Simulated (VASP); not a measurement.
# TaRu (P4/mmm) in VASP: further runs

Runs on TaRu. Level: PBEsol. Tasks: single point.

All numbers are computed with VASP 6.6.1; they aren't measurements. Logs are shortened: lines on timing, memory, paths and dates and some standing lists are left out, and cuts for length are marked.

### 1 The cell of the first run

The structure is tetragonal, space group P4/mmm (No. 123). The conventional cell has a = 3.087 Å, b = 3.087 Å, c = 3.396 Å, α = 90.00°, β = 90.00°, γ = 90.00°. Within 3.6 Å of Ta (site symmetry 4/mmm) lie 8 Ru at 2.77 Å and 6 Ta at 3.09 to 3.40 Å. Ru (site symmetry 4/mmm) has 8 Ta at 2.77 Å and 6 Ru at 3.09 to 3.40 Å within 3.6 Å.

### 2 Single point, PBEsol

Input file INCAR:

```
SYSTEM = TaRu
  PREC = Accurate
  ENCUT = 520
  EDIFF = 1E-7
  ISMEAR = 0
  SIGMA = 0.15
  LREAL = .FALSE.
  LASPH = .TRUE.
  NELM = 100
  ALGO = Fast
  ISIF = 2
  LWAVE = .FALSE.
  LCHARG = .TRUE.
  GGA = PS
  LELF = .TRUE.
  LVHAR = .TRUE.
  NBANDS = 20
```

Input file KPOINTS:

```
regular mesh
0
G
  16 16 16
  0 0 0
```

Input file POSCAR:

```
TaRu
1.0
    3.0873402987      0.0000000000      0.0000000000
    0.0000000000      3.0873402987      0.0000000000
    0.0000000000      0.0000000000      3.3960743286
Ta Ru
1 1
Direct
    0.5000000000      0.5000000000      0.5000000000
    0.0000000000      0.0000000000      0.0000000000
```

Potentials or basis: VASP PAW PBE potentials, release 64 (Ta_pv, Ru_pv).

Run with:

```sh
> cat potpaw_PBE.64/Ta_pv/POTCAR potpaw_PBE.64/Ru_pv/POTCAR > POTCAR
> mpirun -np 1 vasp_std > vasp.out
```

OUTCAR:

```text
SYSTEM = TaRu
   PREC = Accurate
   ENCUT = 520
   EDIFF = 1E-7
   ISMEAR = 0
   LREAL = .FALSE.
   LASPH = .TRUE.
   NELM = 100
   ISIF = 2
   GGA = PS

 ion  position               nearest neighbor table
   1  0.500  0.500  0.500-   2 2.77   2 2.77   2 2.77   2 2.77   2 2.77   2 2.77   2 2.77   2 2.77

   2  0.000  0.000  0.000-   1 2.77   1 2.77   1 2.77   1 2.77   1 2.77   1 2.77   1 2.77   1 2.77

  LATTYP: Found a simple tetragonal cell.
 ALAT       =     3.0873402987
 C/A-ratio  =     1.1000000000

  Lattice vectors:

 A1 = (   3.0873402987,   0.0000000000,   0.0000000000)
 A2 = (   0.0000000000,   3.0873402987,   0.0000000000)
 A3 = (   0.0000000000,   0.0000000000,   3.3960743286)

Analysis of symmetry for initial positions (statically):
=====================================================================
 Subroutine PRICEL returns:
 Original cell was already a primitive cell.

 Routine SETGRP: Setting up the symmetry group for a
 simple tetragonal supercell.

 Subroutine GETGRP returns: Found 16 space group operations
 (whereof 16 operations were pure point group operations)
 out of a pool of 16 trial point group operations.

The static configuration has the point symmetry D_4h.

Analysis of symmetry for dynamics (positions and initial velocities):
=====================================================================
 Subroutine PRICEL returns:
 Original cell was already a primitive cell.

 Routine SETGRP: Setting up the symmetry group for a
 simple tetragonal supercell.

 Subroutine GETGRP returns: Found 16 space group operations
 (whereof 16 operations were pure point group operations)
 out of a pool of 16 trial point group operations.

The dynamic configuration has the point symmetry D_4h.

 Subroutine INISYM returns: Found 16 space group operations
 (whereof 16 operations are pure point group operations),
 and found     1 'primitive' translations

----------------------------------------------------------------------------------------

                                     Primitive cell

  volume of cell :      32.3703

  direct lattice vectors                    reciprocal lattice vectors
     3.087340299  0.000000000  0.000000000     0.323903394  0.000000000  0.000000000
     0.000000000  3.087340299  0.000000000     0.000000000  0.323903394  0.000000000
     0.000000000  0.000000000  3.396074329     0.000000000  0.000000000  0.294457631

  length of vectors
     3.087340299  3.087340299  3.396074329     0.323903394  0.323903394  0.294457631

  position of ions in fractional coordinates (direct lattice)
     0.500000000  0.500000000  0.500000000
     0.000000000  0.000000000  0.000000000

  ion indices of the primitive-cell ions
   primitive index   ion index
                 1           1
                 2           2

----------------------------------------------------------------------------------------

 KPOINTS: regular mesh

Automatic generation of k-mesh.
 Grid dimensions read from file:
 generate k-points for:   16   16   16

 Generating k-lattice:

  Cartesian coordinates                     Fractional coordinates (reciprocal lattice)
     0.020243962  0.000000000  0.000000000     0.062500000  0.000000000  0.000000000
     0.000000000  0.020243962  0.000000000     0.000000000  0.062500000  0.000000000
     0.000000000  0.000000000  0.018403602     0.000000000  0.000000000  0.062500000

  Length of vectors
     0.020243962  0.020243962  0.018403602

  Shift w.r.t. Gamma in fractional coordinates (k-lattice)
     0.000000000  0.000000000  0.000000000

 Subroutine IBZKPT returns following result:
 ===========================================

 Found    405 irreducible k-points:

 Following reciprocal coordinates:
            Coordinates               Weight
  0.000000  0.000000  0.000000      1.000000
  0.062500  0.000000  0.000000      4.000000
  0.125000  0.000000  0.000000      4.000000
  0.187500  0.000000  0.000000      4.000000
  0.250000  0.000000  0.000000      4.000000
  0.312500  0.000000  0.000000      4.000000
[... 16 lines left out ...]
  0.437500  0.125000  0.000000      8.000000
  0.500000  0.125000  0.000000      4.000000
 [... further k-points ...]
   k-points           NKPTS =    405   k-points in BZ     NKDIM =    405   number of bands    NBANDS=     20
   number of dos      NEDOS =    301   number of ions     NIONS =      2
   total plane-waves  NPLWV =  16128
   dimension x,y,z NGX =    24 NGY =   24 NGZ =   28
   dimension x,y,z NGXF=    48 NGYF=   48 NGZF=   56
   ions per type =               1   1
   NGX,Y,Z   is equivalent  to a cutoff of  12.92, 12.92, 13.71 a.u.
   NGXF,Y,Z  is equivalent  to a cutoff of  25.85, 25.85, 27.41 a.u.
 SYSTEM =  TaRu
   PREC   = accura    normal or accurate (medium, high low for compatibility)
   ISTART =      0    job   : 0-new  1-cont  2-samecut
   ICHARG =      2    charge: 1-file 2-atom 10-const
   ISPIN  =      1    spin polarized calculation?
   LNONCOLLINEAR =      F non collinear calculations
   LSORBIT =      F    spin-orbit coupling
   LASPH  =      T    aspherical Exc in radial PAW
   ENCUT  =  520.0 eV  38.22 Ry    6.18 a.u.   5.74  5.74  6.31*2*pi/ulx,y,z
   NELM   =    100;   NELMIN=  2; NELMDL= -5     # of ELM steps
   EDIFF  = 0.1E-06   stopping-criterion for ELM
   LREAL  =      F    real-space projection
   EDIFFG = 0.1E-05   stopping-criterion for IOM
   NSW    =      0    number of steps for IOM
   IBRION =     -1    ionic relax: 0-MD 1-quasi-New 2-CG
   NFREE  =      0    steps in history (QN), initial steepest desc. (CG)
   ISIF   =      2    stress and relaxation
   ISYM   =      2    0-nonsym 1-usesym 2-fastsym
   POTIM  = 0.5000    time-step for ionic-motion
   TEBEG  =    0.0;   TEEND  =   0.0 temperature during run
   PSTRESS=    0.0 pullay stress
   NELECT =      25.0000    total number of electrons
   NUPDOWN=      -1.0000    fix difference up-down
   EMIN   =  10.00;   EMAX   =-10.00  energy-range for DOS
   EFERMI =   0.00;   METHOD = LEGACY
   ISMEAR =     0;   SIGMA  =   0.15  broadening in eV -4-tet -1-fermi 0-gaus
   EFERMI_NEDOS =   21; number of points for ismear=-14 and -15
   IALGO  =     68    algorithm
   IMIX   =      4    mixing-type and parameters
     AMIX     =   0.40;   BMIX     =  1.00
     AMIX_MAG =   1.60;   BMIX_MAG =  1.00
  volume/ion in A,a.u.               =      16.19       109.22
  Fermi-wavevector in a.u.,A,eV,Ry     =   1.502010  2.838387 30.695199  2.256033
  Thomas-Fermi vector in A             =   2.613306
   LORBIT       =      0    0 simple, 1 ext, 2 COOP (PROOUT), +10 PAW based schemes
   GGA     = PS    functional components
   LHFCALC =     F    Hartree Fock is set to
   AEXX    =    0.0000 exact exchange contribution
   IVDW    =     0    specifies the selected vdW correction
   LEPSILON=     F    determine dielectric tensor
   LRPA    =     F    only Hartree local field effects (RPA)
 non-spin polarized calculation
 RMM-DIIS sequential band-by-band and
 Gauss-broadening in eV      SIGMA  =   0.15
  energy-cutoff  :      520.00
  volume of cell :       32.37
 maximum number of plane-waves:       896
 NGX is ok and might be reduce to    24
   NGX = 11   NGY = 11   NGZ = 13

 number of electron      25.0000008 magnetization

 Free energy of the ion-electron system (eV)
  ---------------------------------------------------
  ext. energy  EPLUGINS =         0.00000000
  ---------------------------------------------------
  free energy    TOTEN  =       -23.25747615 eV

  energy without entropy =      -23.23372913  energy(sigma->0) =      -23.24560264

 E-fermi :   8.9306     XC(G=0): -13.2662

 val. band max:        8.9304797649   @ k =   0.5000   0.2500   0.3750
 cond. band min:       8.9311443658   @ k =   0.3750   0.1250   0.3750
 fundamental gap:      0.0006646008
 Fermi energy:         8.9305813345

 k-point     1 :       0.0000    0.0000    0.0000
  band No.  band energies     occupation
      1     -33.9776      2.00000
      2     -33.9599      2.00000
      3     -33.9599      2.00000
      4     -25.9621      2.00000
      5     -25.8453      2.00000
      6     -25.8453      2.00000
[... 12 lines left out ...]
     19      17.9600      0.00000
     20      17.9600      0.00000

 k-point     2 :       0.0625    0.0000    0.0000
  band No.  band energies     occupation
      1     -33.9766      2.00000
      2     -33.9651      2.00000
      3     -33.9592      2.00000
      4     -25.9619      2.00000
      5     -25.8619      2.00000
      6     -25.8447      2.00000
[... 12 lines left out ...]
     19      17.6277      0.00000
     20      18.3208      0.00000

 k-point     3 :       0.1250    0.0000    0.0000
  band No.  band energies     occupation
      1     -33.9797      2.00000
      2     -33.9738      2.00000
      3     -33.9571      2.00000
      4     -25.9615      2.00000
      5     -25.9087      2.00000
      6     -25.8431      2.00000
[... 12 lines left out ...]
     19      17.1604      0.00000
     20      19.2313      0.00000

 k-point     4 :       0.1875    0.0000    0.0000
  band No.  band energies     occupation
      1     -34.0015      2.00000
      2     -33.9696      2.00000
      3     -33.9539      2.00000
      4     -25.9782      2.00000
      5     -25.9608      2.00000
      6     -25.8406      2.00000
[... 12 lines left out ...]
     19      18.5043      0.00000
     20      20.4431      0.00000

 k-point     5 :       0.2500    0.0000    0.0000
  band No.  band energies     occupation
      1     -34.0271      2.00000
      2     -33.9647      2.00000
      3     -33.9502      2.00000
      4     -26.0590      2.00000
      5     -25.9601      2.00000
      6     -25.8377      2.00000
[... 12 lines left out ...]
     19      19.9205      0.00000
     20      21.7937      0.00000
[... 353 lines left out ...]
      6     -25.8899      2.00000
[... 12 lines left out ...]
     19      21.2224      0.00000
     20      21.4629      0.00000

 k-point    22 :       0.3750    0.1250    0.0000
  band No.  band energies     occupation
      1     -34.0742      2.00000
      2     -33.9659      2.00000
      3     -33.9532      2.00000
      4     -26.1946      2.00000
      5     -25.9531      2.00000
      6     -25.8860      2.00000
[... 12 lines left out ...]
     19      19.3969      0.00000
     20      21.8934      0.00000

 k-point    23 :       0.4375    0.1250    0.0000
  band No.  band energies     occupation
      1     -34.0888      2.00000
      2     -33.9642      2.00000
      3     -33.9506      2.00000
      4     -26.2375      2.00000
      5     -25.9520      2.00000
      6     -25.8834      2.00000
[... 12 lines left out ...]
     19      19.3968      0.00000
     20      22.1743      0.00000

 k-point    24 :       0.5000    0.1250    0.0000
  band No.  band energies     occupation
      1     -34.0940      2.00000
      2     -33.9636      2.00000
      3     -33.9496      2.00000
      4     -26.2525      2.00000
      5     -25.9517      2.00000
      6     -25.8824      2.00000
[... 12 lines left out ...]
     19      19.3970      0.00000
     20      22.3128      0.00000

 [... further k-points ...]

------------------------ aborting loop because EDIFF is reached ----------------------------------------

  FORCE on cell =-STRESS in cart. coord.  units (eV):
  Direction    XX          YY          ZZ          XY          YZ          ZX
  --------------------------------------------------------------------------------------
  -------------------------------------------------------------------------------------
  Total       -2.4140226     -2.4140226     -1.8108322      0.0000000     -0.0000000      0.0000000
  in kB     -119.4828901   -119.4828901    -89.6277697      0.0000000     -0.0000000      0.0000000
  external PRESSURE =    -109.5311833 kB  Pullay stress =       0.0000000 kB

 VOLUME and BASIS-vectors are now :
 -----------------------------------------------------------------------------
  energy-cutoff  :      520.00
  volume of cell :       32.37
      direct lattice vectors                 reciprocal lattice vectors
     3.087340299  0.000000000  0.000000000     0.323903394  0.000000000  0.000000000
     0.000000000  3.087340299  0.000000000     0.000000000  0.323903394  0.000000000
     0.000000000  0.000000000  3.396074329     0.000000000  0.000000000  0.294457631

 POSITION                                       TOTAL-FORCE (eV/Angst)
 -----------------------------------------------------------------------------------
      1.54367      1.54367      1.69804         0.000000      0.000000      0.000000
      0.00000      0.00000      0.00000         0.000000      0.000000      0.000000
 -----------------------------------------------------------------------------------
    total drift:                                0.000000      0.000000     -0.000000

  FREE ENERGIE OF THE ION-ELECTRON SYSTEM (eV)
  ---------------------------------------------------
  free  energy   TOTEN  =       -23.2574761520 eV

  energy  without entropy=      -23.2337291264  energy(sigma->0) =      -23.24560264
```

Wall time 86 s (1 thread of Intel Xeon 6975P-C (Granite Rapids), shared host); peak memory 0.36 GiB.

What came out:

- Free energy: -23.2575 eV
- Pressure: -11.0 GPa
- Band gap on the k mesh: zero (an odd number of electrons rules out a gap without spin polarisation)

Caveat: the cell stands under tension; the PAW data sets were made with another functional, which shifts forces and pressure a little; spin-orbit coupling is left out, which moves the levels of the heavy elements.

### 3 Single point, PBEsol

Input file INCAR:

```
  PREC = Accurate
  ENCUT = 520
  EDIFF = 1E-6
  ISMEAR = 0
  SIGMA = 0.15
  LREAL = F
  LASPH = T
  NELM = 80
  ALGO = Fast
  ISIF = 2
  LWAVE = F
  LCHARG = T
  GGA = PS
  LELF = T
  LVHAR = T
  NBANDS = 20
```

Input file KPOINTS:

```
regular mesh
0
Gamma
  16 16 16
```

Input file POSCAR:

```
TaRu
1.0
    3.6791227507      0.0000000000      0.0000000000
    0.0000000000      3.6791227507      0.0000000000
    0.0000000000      0.0000000000      2.3914297880
Ta Ru
1 1
Direct
    0.5000000000      0.5000000000      0.5000000000
    0.0000000000      0.0000000000      0.0000000000
```

Potentials or basis: VASP PAW PBE potentials, release 64 (Ta_pv, Ru_pv).

Run with:

```sh
> cat potpaw_PBE.64/Ta_pv/POTCAR potpaw_PBE.64/Ru_pv/POTCAR > POTCAR
> mpirun -np 1 vasp_std > vasp.out
```

Run time: 86 s. Hardware: 1 thread of Intel Xeon 6975P-C (Granite Rapids), shared host; peak memory 0.35 GiB.

Results (log left out):

```yaml
Free_energy: -21.5012 eV
Pressure: 10.7 GPa
Band_gap_on_the_k_mesh: zero (an odd number of electrons rules out a gap without spin polarisation)
```

Stress tensor (GPa, compression positive):
```
-11.78   0.00   0.00
  0.00 -11.78   0.00
  0.00   0.00  55.71
```

Levels at points of the mesh, in eV from the Fermi level:
| k point | band 10 | band 11 | band 12 | band 13 | band 14 | band 15 | band 16 | band 17 |
| --- | --- | --- | --- | --- | --- | --- | --- | --- |
| (0.00, 0.00, 0.00) | -3.89 | -2.89 | 0.72 | 0.72 | 2.60 | 4.54 | 4.90 | 4.90 |
| (0.50, 0.00, 0.00) | -3.19 | -2.45 | -0.94 | -0.76 | 0.74 | 0.88 | 1.53 | 5.64 |
| (0.50, 0.50, 0.00) | -2.43 | -1.10 | -0.72 | -0.72 | 0.46 | 0.46 | 1.98 | 6.34 |
| (0.00, 0.00, 0.50) | -2.43 | -2.12 | -2.06 | -1.90 | -1.15 | 0.21 | 2.13 | 6.71 |
| (0.50, 0.00, 0.50) | -4.29 | -0.39 | 2.16 | 2.48 | 2.88 | 3.19 | 3.45 | 4.28 |
| (0.50, 0.50, 0.50) | -3.66 | -1.82 | -0.24 | -0.20 | 0.84 | 3.63 | 3.96 | 10.36 |

Caveat: the stress differs along the axes, from -12 to 56 GPa; the PAW data sets were made with another functional, which shifts forces and pressure a little; spin-orbit coupling is left out, which moves the levels of the heavy elements.

[end of part 1 of 2]
